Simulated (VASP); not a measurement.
# SrCa3 (Pm-3m) in VASP: single point with PBEsol

Aim: the single point of SrCa3 with PBEsol.

Everything below comes from runs of VASP 6.6.1. Logs are shortened: lines on timing, memory, paths and dates and some standing lists are left out, and cuts for length are marked.

## 1. The cell of the first run

The structure is cubic, space group Pm-3m (No. 221). Conventional cell: a = 5.717 Å, b = 5.717 Å, c = 5.717 Å, α = 90.00°, β = 90.00°, γ = 90.00°. Within 5.3 Å of Sr (site symmetry m-3m) lie 12 Ca at 4.04 Å. Within 5.3 Å of Ca (site symmetry 4/mmm) lie 4 Sr at 4.04 Å and 8 Ca at 4.04 Å.

## 2. Single point, PBEsol

INCAR

```
SYSTEM = SrCa3
  PREC = Accurate
  ENCUT = 520
  EDIFF = 1E-6
  ISMEAR = 1
  SIGMA = 0.1
  LREAL = .False.
  LASPH = .True.
  NELM = 60
  ALGO = Normal
  ISIF = 2
  LWAVE = .False.
  LCHARG = .False.
  GGA = PS
  NBANDS = 28
```

KPOINTS

```
regular mesh
0
Gamma
  4 4 4
  0 0 0
```

POSCAR

```
SrCa3
1.0
    5.7167700000      0.0000000000      0.0000000000
    0.0000000000      5.7167700000      0.0000000000
    0.0000000000      0.0000000000      5.7167700000
Sr Ca
1 3
Direct
    0.0000000000      0.0000000000      0.0000000000
    0.0000000000      0.5000000000      0.5000000000
    0.5000000000      0.0000000000      0.5000000000
    0.5000000000      0.5000000000      0.0000000000
```

Potentials or basis: VASP PAW PBE potentials, release 64 (Sr_sv, Ca_sv).

The run is started by

```console
> cat potpaw_PBE.64/Sr_sv/POTCAR potpaw_PBE.64/Ca_sv/POTCAR > POTCAR
> mpirun -np 1 vasp_std > vasp.out
```

OUTCAR:

```text
SYSTEM = SrCa3
   PREC = Accurate
   ENCUT = 520
   EDIFF = 1E-6
   ISMEAR = 1
   LREAL = .False.
   LASPH = .True.
   NELM = 60
   ISIF = 2
   GGA = PS

 ion  position               nearest neighbor table
   1  0.000  0.000  0.000-   2 4.04   3 4.04   4 4.04   2 4.04   3 4.04   2 4.04   4 4.04   2 4.04
                             3 4.04   4 4.04   3 4.04   4 4.04
   2  0.000  0.500  0.500-   1 4.04   1 4.04   1 4.04   1 4.04
   3  0.500  0.000  0.500-   1 4.04   1 4.04   1 4.04   1 4.04
   4  0.500  0.500  0.000-   1 4.04   1 4.04   1 4.04   1 4.04

  LATTYP: Found a simple cubic cell.
 ALAT       =     5.7167700000

  Lattice vectors:

 A1 = (   5.7167700000,   0.0000000000,   0.0000000000)
 A2 = (   0.0000000000,   5.7167700000,   0.0000000000)
 A3 = (   0.0000000000,   0.0000000000,   5.7167700000)

Analysis of symmetry for initial positions (statically):
=====================================================================
 Subroutine PRICEL returns:
 Original cell was already a primitive cell.

 Routine SETGRP: Setting up the symmetry group for a
 simple cubic supercell.

 Subroutine GETGRP returns: Found 48 space group operations
 (whereof 48 operations were pure point group operations)
 out of a pool of 48 trial point group operations.

The static configuration has the point symmetry O_h .

Analysis of symmetry for dynamics (positions and initial velocities):
=====================================================================
 Subroutine PRICEL returns:
 Original cell was already a primitive cell.

 Routine SETGRP: Setting up the symmetry group for a
 simple cubic supercell.

 Subroutine GETGRP returns: Found 48 space group operations
 (whereof 48 operations were pure point group operations)
 out of a pool of 48 trial point group operations.

The dynamic configuration has the point symmetry O_h .

 Subroutine INISYM returns: Found 48 space group operations
 (whereof 48 operations are pure point group operations),
 and found     1 'primitive' translations

----------------------------------------------------------------------------------------

                                     Primitive cell

  volume of cell :     186.8324

  direct lattice vectors                    reciprocal lattice vectors
     5.716770000  0.000000000  0.000000000     0.174923952  0.000000000  0.000000000
     0.000000000  5.716770000  0.000000000     0.000000000  0.174923952  0.000000000
     0.000000000  0.000000000  5.716770000     0.000000000  0.000000000  0.174923952

  length of vectors
     5.716770000  5.716770000  5.716770000     0.174923952  0.174923952  0.174923952

  position of ions in fractional coordinates (direct lattice)
     0.000000000  0.000000000  0.000000000
     0.000000000  0.500000000  0.500000000
     0.500000000  0.000000000  0.500000000
     0.500000000  0.500000000  0.000000000

  ion indices of the primitive-cell ions
   primitive index   ion index
                 1           1
                 2           2
                 3           3
                 4           4

----------------------------------------------------------------------------------------

 KPOINTS: regular mesh

Automatic generation of k-mesh.
 Grid dimensions read from file:
 generate k-points for:    4    4    4

 Generating k-lattice:

  Cartesian coordinates                     Fractional coordinates (reciprocal lattice)
     0.043730988  0.000000000  0.000000000     0.250000000  0.000000000  0.000000000
     0.000000000  0.043730988  0.000000000     0.000000000  0.250000000  0.000000000
     0.000000000  0.000000000  0.043730988     0.000000000  0.000000000  0.250000000

  Length of vectors
     0.043730988  0.043730988  0.043730988

  Shift w.r.t. Gamma in fractional coordinates (k-lattice)
     0.000000000  0.000000000  0.000000000

 Subroutine IBZKPT returns following result:
 ===========================================

 Found     10 irreducible k-points:

 Following reciprocal coordinates:
            Coordinates               Weight
  0.000000  0.000000  0.000000      1.000000
  0.250000  0.000000  0.000000      6.000000
  0.500000  0.000000  0.000000      3.000000
  0.250000  0.250000  0.000000     12.000000
  0.500000  0.250000  0.000000     12.000000
  0.500000  0.500000  0.000000      3.000000
  0.250000  0.250000  0.250000      8.000000
  0.500000  0.250000  0.250000     12.000000
  0.500000  0.500000  0.250000      6.000000
  0.500000  0.500000  0.500000      1.000000
   k-points           NKPTS =     10   k-points in BZ     NKDIM =     10   number of bands    NBANDS=     28
   number of dos      NEDOS =    301   number of ions     NIONS =      4
   total plane-waves  NPLWV = 110592
   dimension x,y,z NGX =    48 NGY =   48 NGZ =   48
   dimension x,y,z NGXF=    96 NGYF=   96 NGZF=   96
   ions per type =               1   3
   NGX,Y,Z   is equivalent  to a cutoff of  13.96, 13.96, 13.96 a.u.
   NGXF,Y,Z  is equivalent  to a cutoff of  27.92, 27.92, 27.92 a.u.
 SYSTEM =  SrCa3
   PREC   = accura    normal or accurate (medium, high low for compatibility)
   ISTART =      0    job   : 0-new  1-cont  2-samecut
   ICHARG =      2    charge: 1-file 2-atom 10-const
   ISPIN  =      1    spin polarized calculation?
   LNONCOLLINEAR =      F non collinear calculations
   LSORBIT =      F    spin-orbit coupling
   LASPH  =      T    aspherical Exc in radial PAW
   ENCUT  =  520.0 eV  38.22 Ry    6.18 a.u.  10.63 10.63 10.63*2*pi/ulx,y,z
   NELM   =     60;   NELMIN=  2; NELMDL= -5     # of ELM steps
   EDIFF  = 0.1E-05   stopping-criterion for ELM
   LREAL  =      F    real-space projection
   EDIFFG = 0.1E-04   stopping-criterion for IOM
   NSW    =      0    number of steps for IOM
   IBRION =     -1    ionic relax: 0-MD 1-quasi-New 2-CG
   NFREE  =      0    steps in history (QN), initial steepest desc. (CG)
   ISIF   =      2    stress and relaxation
   ISYM   =      2    0-nonsym 1-usesym 2-fastsym
   POTIM  = 0.5000    time-step for ionic-motion
   TEBEG  =    0.0;   TEEND  =   0.0 temperature during run
   PSTRESS=    0.0 pullay stress
   NELECT =      40.0000    total number of electrons
   NUPDOWN=      -1.0000    fix difference up-down
   EMIN   =  10.00;   EMAX   =-10.00  energy-range for DOS
   EFERMI =   0.00;   METHOD = LEGACY
   ISMEAR =     1;   SIGMA  =   0.10  broadening in eV -4-tet -1-fermi 0-gaus
   EFERMI_NEDOS =   21; number of points for ismear=-14 and -15
   IALGO  =     38    algorithm
   IMIX   =      4    mixing-type and parameters
     AMIX     =   0.40;   BMIX     =  1.00
     AMIX_MAG =   1.60;   BMIX_MAG =  1.00
  volume/ion in A,a.u.               =      46.71       315.20
  Fermi-wavevector in a.u.,A,eV,Ry     =   0.979364  1.850729 13.050079  0.959154
  Thomas-Fermi vector in A             =   2.110211
   LORBIT       =      0    0 simple, 1 ext, 2 COOP (PROOUT), +10 PAW based schemes
   GGA     = PS    functional components
   LHFCALC =     F    Hartree Fock is set to
   AEXX    =    0.0000 exact exchange contribution
   IVDW    =     0    specifies the selected vdW correction
   LEPSILON=     F    determine dielectric tensor
   LRPA    =     F    only Hartree local field effects (RPA)
 non-spin polarized calculation
 Methfessel and Paxton  Order N= 1 SIGMA  =   0.10
  energy-cutoff  :      520.00
  volume of cell :      186.83
 maximum number of plane-waves:      5056
 NGX is ok and might be reduce to    48
   NGX = 21   NGY = 21   NGZ = 21

 number of electron      39.9999994 magnetization

 Free energy of the ion-electron system (eV)
  ---------------------------------------------------
  ext. energy  EPLUGINS =         0.00000000
  ---------------------------------------------------
  free energy    TOTEN  =        -8.16683007 eV

  energy without entropy =       -8.15425223  energy(sigma->0) =       -8.16263746

 E-fermi :   1.6122     XC(G=0):  -7.6124

 val. band max:        1.6099318404   @ k =   0.5000   0.2500   0.2500
 cond. band min:       1.6621332828   @ k =   0.2500   0.2500   0.0000
 fundamental gap:      0.0522014424
 Fermi energy:         1.6121775395

 k-point     1 :       0.0000    0.0000    0.0000
  band No.  band energies     occupation
      1     -40.3959      2.00000
      2     -40.3873      2.00000
      3     -40.3873      2.00000
      4     -34.5802      2.00000
      5     -21.4791      2.00000
      6     -21.4791      2.00000
[... 20 lines left out ...]
     27       3.8984      0.00000
     28       3.8984      0.00000

 k-point     2 :       0.2500    0.0000    0.0000
  band No.  band energies     occupation
      1     -40.3948      2.00000
      2     -40.3884      2.00000
      3     -40.3873      2.00000
      4     -34.5802      2.00000
      5     -21.4738      2.00000
      6     -21.4738      2.00000
[... 20 lines left out ...]
     27       3.5608     -0.00000
     28       4.0335      0.00000

 k-point     3 :       0.5000    0.0000    0.0000
  band No.  band energies     occupation
      1     -40.3930      2.00000
      2     -40.3902      2.00000
      3     -40.3873      2.00000
      4     -34.5802      2.00000
      5     -21.4665      2.00000
      6     -21.4665      2.00000
[... 20 lines left out ...]
     27       3.7144      0.00000
     28       3.8363      0.00000

 k-point     4 :       0.2500    0.2500    0.0000
  band No.  band energies     occupation
      1     -40.3938      2.00000
      2     -40.3888      2.00000
      3     -40.3880      2.00000
      4     -34.5802      2.00000
      5     -21.4759      2.00000
      6     -21.4682      2.00000
[... 144 lines left out ...]
     27       3.6157      0.00000
     28       3.7165      0.00000

 k-point     9 :       0.5000    0.5000    0.2500
  band No.  band energies     occupation
      1     -40.3902      2.00000
      2     -40.3902      2.00000
      3     -40.3902      2.00000
      4     -34.5801      2.00000
      5     -21.4829      2.00000
      6     -21.4771      2.00000
[... 20 lines left out ...]
     27       3.5324     -0.00000
     28       3.6010     -0.00000

 k-point    10 :       0.5000    0.5000    0.5000
  band No.  band energies     occupation
      1     -40.3902      2.00000
      2     -40.3902      2.00000
      3     -40.3902      2.00000
      4     -34.5801      2.00000
      5     -21.4934      2.00000
      6     -21.4774      2.00000
[... 20 lines left out ...]
     27       3.7223      0.00000
     28       3.8096      0.00000

------------------------ aborting loop because EDIFF is reached ----------------------------------------

  FORCE on cell =-STRESS in cart. coord.  units (eV):
  Direction    XX          YY          ZZ          XY          YZ          ZX
  --------------------------------------------------------------------------------------
  -------------------------------------------------------------------------------------
  Total       -1.1407458     -1.1407458     -1.1407458     -0.0000000      0.0000000     -0.0000000
  in kB       -9.7824427     -9.7824427     -9.7824427     -0.0000000      0.0000000     -0.0000000
  external PRESSURE =      -9.7824427 kB  Pullay stress =       0.0000000 kB

 VOLUME and BASIS-vectors are now :
 -----------------------------------------------------------------------------
  energy-cutoff  :      520.00
  volume of cell :      186.83
      direct lattice vectors                 reciprocal lattice vectors
     5.716770000  0.000000000  0.000000000     0.174923952  0.000000000  0.000000000
     0.000000000  5.716770000  0.000000000     0.000000000  0.174923952  0.000000000
     0.000000000  0.000000000  5.716770000     0.000000000  0.000000000  0.174923952

 POSITION                                       TOTAL-FORCE (eV/Angst)
 -----------------------------------------------------------------------------------
      0.00000      0.00000      0.00000         0.000000      0.000000      0.000000
      0.00000      2.85839      2.85839         0.000000      0.000000      0.000000
      2.85839      0.00000      2.85839         0.000000      0.000000      0.000000
      2.85839      2.85839      0.00000         0.000000      0.000000      0.000000
 -----------------------------------------------------------------------------------
    total drift:                                0.000000      0.000000     -0.000000

  FREE ENERGIE OF THE ION-ELECTRON SYSTEM (eV)
  ---------------------------------------------------
  free  energy   TOTEN  =        -8.1668300743 eV

  energy  without entropy=       -8.1542522342  energy(sigma->0) =       -8.16263746
```

Run time: 1.8 min. Hardware: 1 thread of Intel Xeon 8259CL, shared host; peak memory 0.33 GiB.

What came out:

```
Free energy            : -8.1668 eV
Pressure               : -1.0 GPa
Band gap on the k mesh : zero (bands 20 and 21 overlap by 0.55 eV)
```

Caveat: the PAW data sets were made with another functional, which shifts forces and pressure a little.

The gap in the log of VASP goes by the Fermi energy; the results here count the filled bands.